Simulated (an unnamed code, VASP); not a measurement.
# Cross-check of HfO2 between VASP and the unnamed code

Wanted: the spread between two codes on one cell, functional and k mesh. The cell is taken from a series of runs on this material, whose earlier steps may have relaxed, scaled, displaced or heated it; both programs get it as it stands.

Main program and level: unnamed code; plane waves, with VASP 6.6.1 beside it; PBEsol.

### 1. Set-up

It takes space group R-3m (No. 166, trigonal). Conventional cell: a = 3.460 Å, b = 3.460 Å, c = 9.080 Å, α = 90.00°, β = 90.00°, γ = 120.00°. Nearest to O lie 4 Hf at 2.15 to 2.24 Å. Nearest to Hf lie 8 O at 2.15 to 2.24 Å. Farther neighbours and most contacts between anions are not listed.

Structure file:

```cif
data_structure
_symmetry_space_group_name_H-M 'R-3m:H'
_symmetry_Int_Tables_number 166
_cell_length_a 3.4600
_cell_length_b 3.4600
_cell_length_c 9.0799
_cell_angle_alpha 90.000
_cell_angle_beta 90.000
_cell_angle_gamma 120.000
_cell_volume 94.14
loop_
_atom_site_label
_atom_site_type_symbol
_atom_site_symmetry_multiplicity
_atom_site_Wyckoff_symbol
_atom_site_fract_x
_atom_site_fract_y
_atom_site_fract_z
_atom_site_occupancy
O1 O 6 c 0.33333 0.66667 0.91354 1
Hf1 Hf 3 a 0.00000 0.00000 0.00000 1
```

### 2. VASP: zone-centre phonons, PBEsol, pair 1

Second derivatives magnify differences that forces hide, and they need a tight electronic threshold.

Lines of VASP's logs that name or quote its potential files are left out.

Contents of INCAR:

```
SYSTEM = HfO2
PREC = Accurate
ENCUT = 600
EDIFF = 1E-08
NELM = 120
ISMEAR = 0
SIGMA = 0.01
LREAL = .FALSE.
ALGO = Normal
GGA = PS
NBANDS = 17
LASPH = .TRUE.
LORBIT = 11
LWAVE = .FALSE.
LCHARG = .FALSE.
ISIF = 2
IBRION = 8
LEPSILON = .TRUE.
GGA_COMPAT = .FALSE.
EFERMI = MIDGAP
KPAR = 2
```

Contents of POSCAR:

```
HfO2
1.0
    0.1163643108      2.5629511304      2.5629511304
    2.5629511304      0.1163643108      2.5629511304
    2.5629511304      2.5629511304      0.1163643108
O Hf
2 1
Direct
    0.2468742291      0.2468742291      0.2468742291
    0.7531257709      0.7531257709      0.7531257709
    0.0000000000      0.0000000000      0.0000000000
```

Contents of KPOINTS:

```
Automatic mesh
0
Gamma
8 8 8
0 0 0
```

Potentials, in the order of the species: O and Hf_pv (PBE family, release 64).

Launch:

```bash
> mpirun -np 2 vasp_std
```

Numbers of over 12 decimals in the logs are rounded to 6 here.

Log:

```text
[banner, memory and clock lines left out]
running    2 mpi-ranks, on    1 nodes
 distrk:  each k-point on    1 cores,    2 groups
 distr:  one band on    1 cores,    1 groups

 POSCAR found type information on POSCAR O Hf
 POSCAR found :  2 types and       3 ions
|                                                                             |
|               ----> ADVICE to this user running VASP <----                  |
|                                                                             |
|     You enforced a specific xc type in the INCAR file but a different       |
|     [... a line on the potential file left out ...]
|     I HOPE YOU KNOW WHAT YOU ARE DOING!                                     |
|                                                                             |

 LDA part: xc-table for (Slater+PW92), standard interpolation
 POSCAR, INCAR and KPOINTS ok, starting setup
 FFT: planning ... GRIDC
 FFT: planning ... GRID_SOFT
 FFT: planning ... GRID
 WAVECAR not read
 entering main loop
       N       E                     dE             d eps       ncg     rms          rms(c)
DAV:   1     0.101329076424E+03    0.10133E+03   -0.13987E+04  2210   0.144E+03
DAV:   2    -0.327113218823E+02   -0.13404E+03   -0.12967E+03  2904   0.316E+02
DAV:   3    -0.367472214896E+02   -0.40359E+01   -0.40273E+01  2511   0.498E+01
DAV:   4    -0.367714282783E+02   -0.24207E-01   -0.24201E-01  2914   0.418E+00
DAV:   5    -0.367715747323E+02   -0.14645E-03   -0.14645E-03  2618   0.302E-01    0.536E+01
DAV:   6    -0.317524645198E+02    0.50191E+01   -0.20175E+01  2279   0.325E+01    0.450E+01
DAV:   7    -0.316362408202E+02    0.11622E+00   -0.66975E-01  2550   0.707E+00    0.292E+01
DAV:   8    -0.316077756613E+02    0.28465E-01   -0.18962E-01  2282   0.424E+00    0.730E+00
DAV:   9    -0.315941252198E+02    0.13650E-01   -0.42606E-02  2322   0.180E+00    0.246E+00
DAV:  10    -0.315939641779E+02    0.16104E-03   -0.29161E-03  2762   0.427E-01    0.109E-01
DAV:  11    -0.315939584936E+02    0.56843E-05   -0.14804E-04  2611   0.104E-01    0.133E-01
DAV:  12    -0.315939623061E+02   -0.38125E-05   -0.20644E-05  2467   0.338E-02    0.311E-02
DAV:  13    -0.315939627159E+02   -0.40981E-06   -0.67863E-07  2808   0.709E-03    0.655E-03
DAV:  14    -0.315939627781E+02   -0.62213E-07   -0.42049E-08  2550   0.160E-03    0.431E-04
DAV:  15    -0.315939627748E+02    0.33563E-08   -0.57476E-09  1737   0.563E-04
   1 F= -.31593963E+02 E0= -.31593963E+02  d E =0.000000E+00
 Linear response reoptimize wavefunctions to high precision
DAV:   1    -0.315939627739E+02    0.85060E-09   -0.40649E-10  1530   0.168E-04
DAV:   2    -0.315939627739E+02    0.31378E-10   -0.20837E-11  1173   0.401E-05
 Linear response G [H, r] |phi>, progress :
  Direction:   1
       N       E                     dE             d eps       ncg     rms
RMM:   1    -0.915823063867E+02   -0.91582E+02    0.68947E+02  3259   0.188E+02
RMM:   2    -0.903487034612E+02    0.12336E+01   -0.19530E+01  3573   0.300E+01
RMM:   3    -0.903890904366E+02   -0.40387E-01   -0.92855E-01  4421   0.404E+00
RMM:   4    -0.903961366384E+02   -0.70462E-02   -0.61989E-02  4557   0.873E-01
RMM:   5    -0.903968441744E+02   -0.70754E-03   -0.54040E-03  4626   0.206E-01
RMM:   6    -0.903968777194E+02   -0.33545E-04   -0.34475E-04  4604   0.478E-02
RMM:   7    -0.903968831452E+02   -0.54258E-05   -0.88490E-05  4599   0.131E-02
RMM:   8    -0.903968985430E+02   -0.15398E-04    0.42758E-04  4123   0.400E-03
RMM:   9    -0.903968837137E+02    0.14829E-04    0.15221E-04  3852   0.164E-03
RMM:  10    -0.903968828694E+02    0.84437E-06    0.81750E-05  3656   0.925E-04
RMM:  11    -0.903968783311E+02    0.45382E-05    0.95690E-05  3108   0.696E-04
RMM:  12    -0.903968793699E+02   -0.10387E-05    0.29602E-05  2762   0.623E-04
RMM:  13    -0.903968791507E+02    0.21920E-06    0.23555E-05  2558   0.593E-04
RMM:  14    -0.903968792735E+02   -0.12282E-06    0.34191E-05  2460   0.590E-04
RMM:  15    -0.903968791595E+02    0.11396E-06   -0.17443E-05  2437   0.572E-04
 Linear response G [H, r] |phi>, progress :
  Direction:   2
       N       E                     dE             d eps       ncg     rms
RMM:   1    -0.895296027073E+02   -0.89530E+02    0.79669E+02  3197   0.192E+02
RMM:   2    -0.863411742732E+02    0.31884E+01   -0.21557E+01  3589   0.315E+01
RMM:   3    -0.863674462867E+02   -0.26272E-01   -0.83392E-01  4472   0.402E+00
RMM:   4    -0.863729270944E+02   -0.54808E-02   -0.51882E-02  4660   0.881E-01
RMM:   5    -0.863734632935E+02   -0.53620E-03   -0.52222E-03  4636   0.215E-01
RMM:   6    -0.863735038986E+02   -0.40605E-04   -0.51976E-04  4664   0.568E-02
RMM:   7    -0.863735031024E+02    0.79619E-06   -0.12480E-05  4650   0.142E-02
RMM:   8    -0.863735076850E+02   -0.45826E-05    0.15539E-04  4229   0.432E-03
[...]
change of polarisation eV/A/(eV/A) component  1 :     0.808    -0.023     0.007
 dielectric tensor                  component  1 :     5.661    -0.131     0.040
 Linear response to external field (no local field effect), progress :
  Direction:   2
       N       E                     dE             d eps       ncg     rms          rms(c)
RMM:   1    -0.346314759371E+00   -0.34631E+00   -0.13760E+00  4770   0.375E+00
RMM:   2    -0.354471634267E+00   -0.81569E-02   -0.97455E-03  3571   0.640E-01
[...]
dielectric tensor                  component  1 :     5.327    -0.084    -0.002
 Linear response to external field, progress :
  Direction:   2
       N       E                     dE             d eps       ncg     rms          rms(c)
RMM:   1    -0.381406208637E+00   -0.38141E+00   -0.15757E+00 10771   0.385E+00
RMM:   2    -0.389182563249E+00   -0.77764E-02   -0.11656E-02  8251   0.667E-01    0.157E+00
RMM:   3    -0.382135369591E+00    0.70472E-02   -0.78597E-03  8050   0.641E-01    0.824E-01
RMM:   4    -0.390946208542E+00   -0.88108E-02   -0.65610E-03  8562   0.606E-01    0.177E-01
RMM:   5    -0.394249264035E+00   -0.33031E-02   -0.41717E-04  9058   0.137E-01    0.119E-01
RMM:   6    -0.396356692431E+00   -0.21074E-02   -0.67276E-05  8294   0.663E-02    0.286E-02
RMM:   7    -0.396794046510E+00   -0.43735E-03   -0.34700E-06  8926   0.153E-02    0.141E-02
RMM:   8    -0.396876958937E+00   -0.82912E-04   -0.74919E-07  9263   0.665E-03    0.242E-03
RMM:   9    -0.396890387655E+00   -0.13429E-04   -0.32723E-08  9718   0.116E-03    0.782E-04
RMM:  10    -0.396895345225E+00   -0.49576E-05    0.58857E-11  9153   0.399E-04    0.177E-04
RMM:  11    -0.396895762474E+00   -0.41725E-06    0.47156E-08  7620   0.111E-04    0.376E-05
RMM:  12    -0.396895668967E+00    0.93507E-07   -0.16440E-08  4885   0.535E-05    0.130E-05
RMM:  13    -0.396895579197E+00    0.89770E-07   -0.20208E-08  3846   0.527E-05    0.325E-06
 change of polarisation eV/A/(eV/A) component  2 :    -0.008     0.750    -0.007
 dielectric tensor                  component  2 :    -0.046     5.327    -0.040
 Linear response to external field, progress :
  Direction:   3
       N       E                     dE             d eps       ncg     rms          rms(c)
RMM:   1    -0.381491519849E+00   -0.38149E+00   -0.15765E+00 10766   0.385E+00
RMM:   2    -0.389182000033E+00   -0.76905E-02   -0.11639E-02  8243   0.666E-01    0.157E+00
RMM:   3    -0.382135284288E+00    0.70467E-02   -0.78613E-03  8050   0.641E-01    0.824E-01
RMM:   4    -0.390946563016E+00   -0.88113E-02   -0.65606E-03  8557   0.606E-01    0.177E-01
RMM:   5    -0.394249982604E+00   -0.33034E-02   -0.41719E-04  9051   0.137E-01    0.118E-01
RMM:   6    -0.396355698171E+00   -0.21057E-02   -0.67222E-05  8294   0.663E-02    0.286E-02
RMM:   7    -0.396793980206E+00   -0.43828E-03   -0.34682E-06  8915   0.153E-02    0.141E-02
RMM:   8    -0.396876914811E+00   -0.82935E-04   -0.74814E-07  9278   0.665E-03    0.242E-03
RMM:   9    -0.396890337393E+00   -0.13423E-04   -0.27663E-08  9708   0.116E-03    0.780E-04
RMM:  10    -0.396895301304E+00   -0.49639E-05    0.35598E-08  9119   0.398E-04    0.178E-04
RMM:  11    -0.396895719715E+00   -0.41841E-06   -0.17444E-08  7635   0.111E-04    0.366E-05
RMM:  12    -0.396895627113E+00    0.92601E-07    0.85768E-09  4940   0.534E-05    0.129E-05
RMM:  13    -0.396895534871E+00    0.92242E-07   -0.12394E-08  3795   0.527E-05    0.299E-06
 change of polarisation eV/A/(eV/A) component  3 :    -0.012    -0.003     0.750
 dielectric tensor                  component  3 :    -0.071    -0.015     5.327
 Linear response DOF=           2
 Linear response progress:
  Degree of freedom:   1/  2
       N       E                     dE             d eps       ncg     rms          rms(c)
RMM:   1    -0.374405182948E+00   -0.37441E+00    0.23336E-01 11129   0.380E+00
RMM:   2    -0.362988272175E+00    0.11417E-01   -0.10609E-02  7881   0.692E-01    0.745E-01
RMM:   3    -0.364358910863E+00   -0.13706E-02   -0.85020E-04  7567   0.183E-01    0.449E-01
RMM:   4    -0.366611348033E+00   -0.22524E-02   -0.72644E-04  7630   0.179E-01    0.461E-02
RMM:   5    -0.366360738160E+00    0.25061E-03   -0.36325E-05  8776   0.352E-02    0.295E-02
RMM:   6    -0.366306612882E+00    0.54125E-04   -0.18277E-06  9129   0.723E-03    0.246E-02
RMM:   7    -0.366305203928E+00    0.14090E-05   -0.12845E-07  9302   0.131E-03    0.235E-02
RMM:   8    -0.366299731807E+00    0.54721E-05   -0.11402E-07  8789   0.266E-03    0.137E-02
RMM:   9    -0.366305277654E+00   -0.55458E-05   -0.25798E-08  9152   0.988E-04    0.534E-03
RMM:  10    -0.366306041812E+00   -0.76416E-06   -0.11008E-08  9759   0.186E-04    0.251E-03
RMM:  11    -0.366306311267E+00   -0.26946E-06   -0.11496E-08  9559   0.124E-04    0.100E-03
RMM:  12    -0.366306243736E+00    0.67531E-07    0.22638E-08  9582   0.545E-05    0.506E-04
RMM:  13    -0.366306256798E+00   -0.13062E-07   -0.13670E-08  9944   0.318E-05    0.376E-05
RMM:  14    -0.366306251845E+00    0.49526E-08   -0.86851E-09  9402   0.152E-05    0.592E-06
 first order change of Fermi-energy  -0.19507E-01
 force on displaced ion       1 direction 1 : -12.163   0.461   0.461
 Born effective charge ion    1 direction 1 :  -2.764   0.046   0.046
 Linear response progress:
  Degree of freedom:   2/  2
       N       E                     dE             d eps       ncg     rms          rms(c)
RMM:   1    -0.232768715195E+00   -0.23277E+00    0.22341E+00  6137   0.977E+00
RMM:   2    -0.225285039659E+00    0.74837E-02   -0.28585E-02  7685   0.116E+00    0.852E-01
RMM:   3    -0.224428174536E+00    0.85687E-03   -0.10089E-03  9477   0.159E-01    0.451E-01
RMM:   4    -0.223738489169E+00    0.68969E-03   -0.11766E-04 10231   0.673E-02    0.199E-01
RMM:   5    -0.223361902055E+00    0.37659E-03   -0.22425E-05 10198   0.343E-02    0.207E-02
RMM:   6    -0.223370340420E+00   -0.84384E-05   -0.34960E-07 10477   0.100E-02    0.189E-02
RMM:   7    -0.223376074574E+00   -0.57342E-05    0.79318E-07 10889   0.382E-03    0.145E-02
RMM:   8    -0.223375081170E+00    0.99340E-06   -0.14416E-06 10668   0.121E-03    0.424E-03
RMM:   9    -0.223372151117E+00    0.29301E-05   -0.98600E-07 10699   0.649E-04    0.235E-04
RMM:  10    -0.223372262751E+00   -0.11163E-06   -0.12521E-06 11430   0.202E-04    0.678E-05
RMM:  11    -0.223372391866E+00   -0.12911E-06   -0.83388E-07 11604   0.888E-05    0.485E-05
RMM:  12    -0.223372437033E+00   -0.45167E-07   -0.48996E-07 11578   0.461E-05    0.573E-05
RMM:  13    -0.223372448204E+00   -0.11171E-07   -0.29487E-07 11154   0.297E-05    0.323E-05
RMM:  14    -0.223372448975E+00   -0.77138E-09   -0.16109E-07 10062   0.216E-05    0.131E-05
RMM:  15    -0.223372451129E+00   -0.21538E-08   -0.88666E-08  8382   0.181E-05    0.555E-07
 first order change of Fermi-energy   0.34439E-04
 force on displaced ion       3 direction 1 :  -6.614   1.147   1.147
 Born effective charge ion    3 direction 1 :   5.528  -0.092  -0.092
 Born effective charges drift removed
 Linear response finished
```

Hardware: 2 MPI ranks of AMD EPYC 9R45 (Zen 5), shared host.

(Part 1 of 3 ends here.)

[Lines on the potential files, build, host, timing and source positions are cut from VASP's logs without a mark.]

[Logs are printed without paths, hosts, clocks, repeated set-up lines and the standing remarks that a program may print on its own settings, such as how far it seeks lower states.]

[Hosts, paths, dates, database ids (printed as entryN), source tags and the programs' standing remarks are cut or masked in the printed files.]

[VASP runs that did not converge can be left out without a line of their own.]
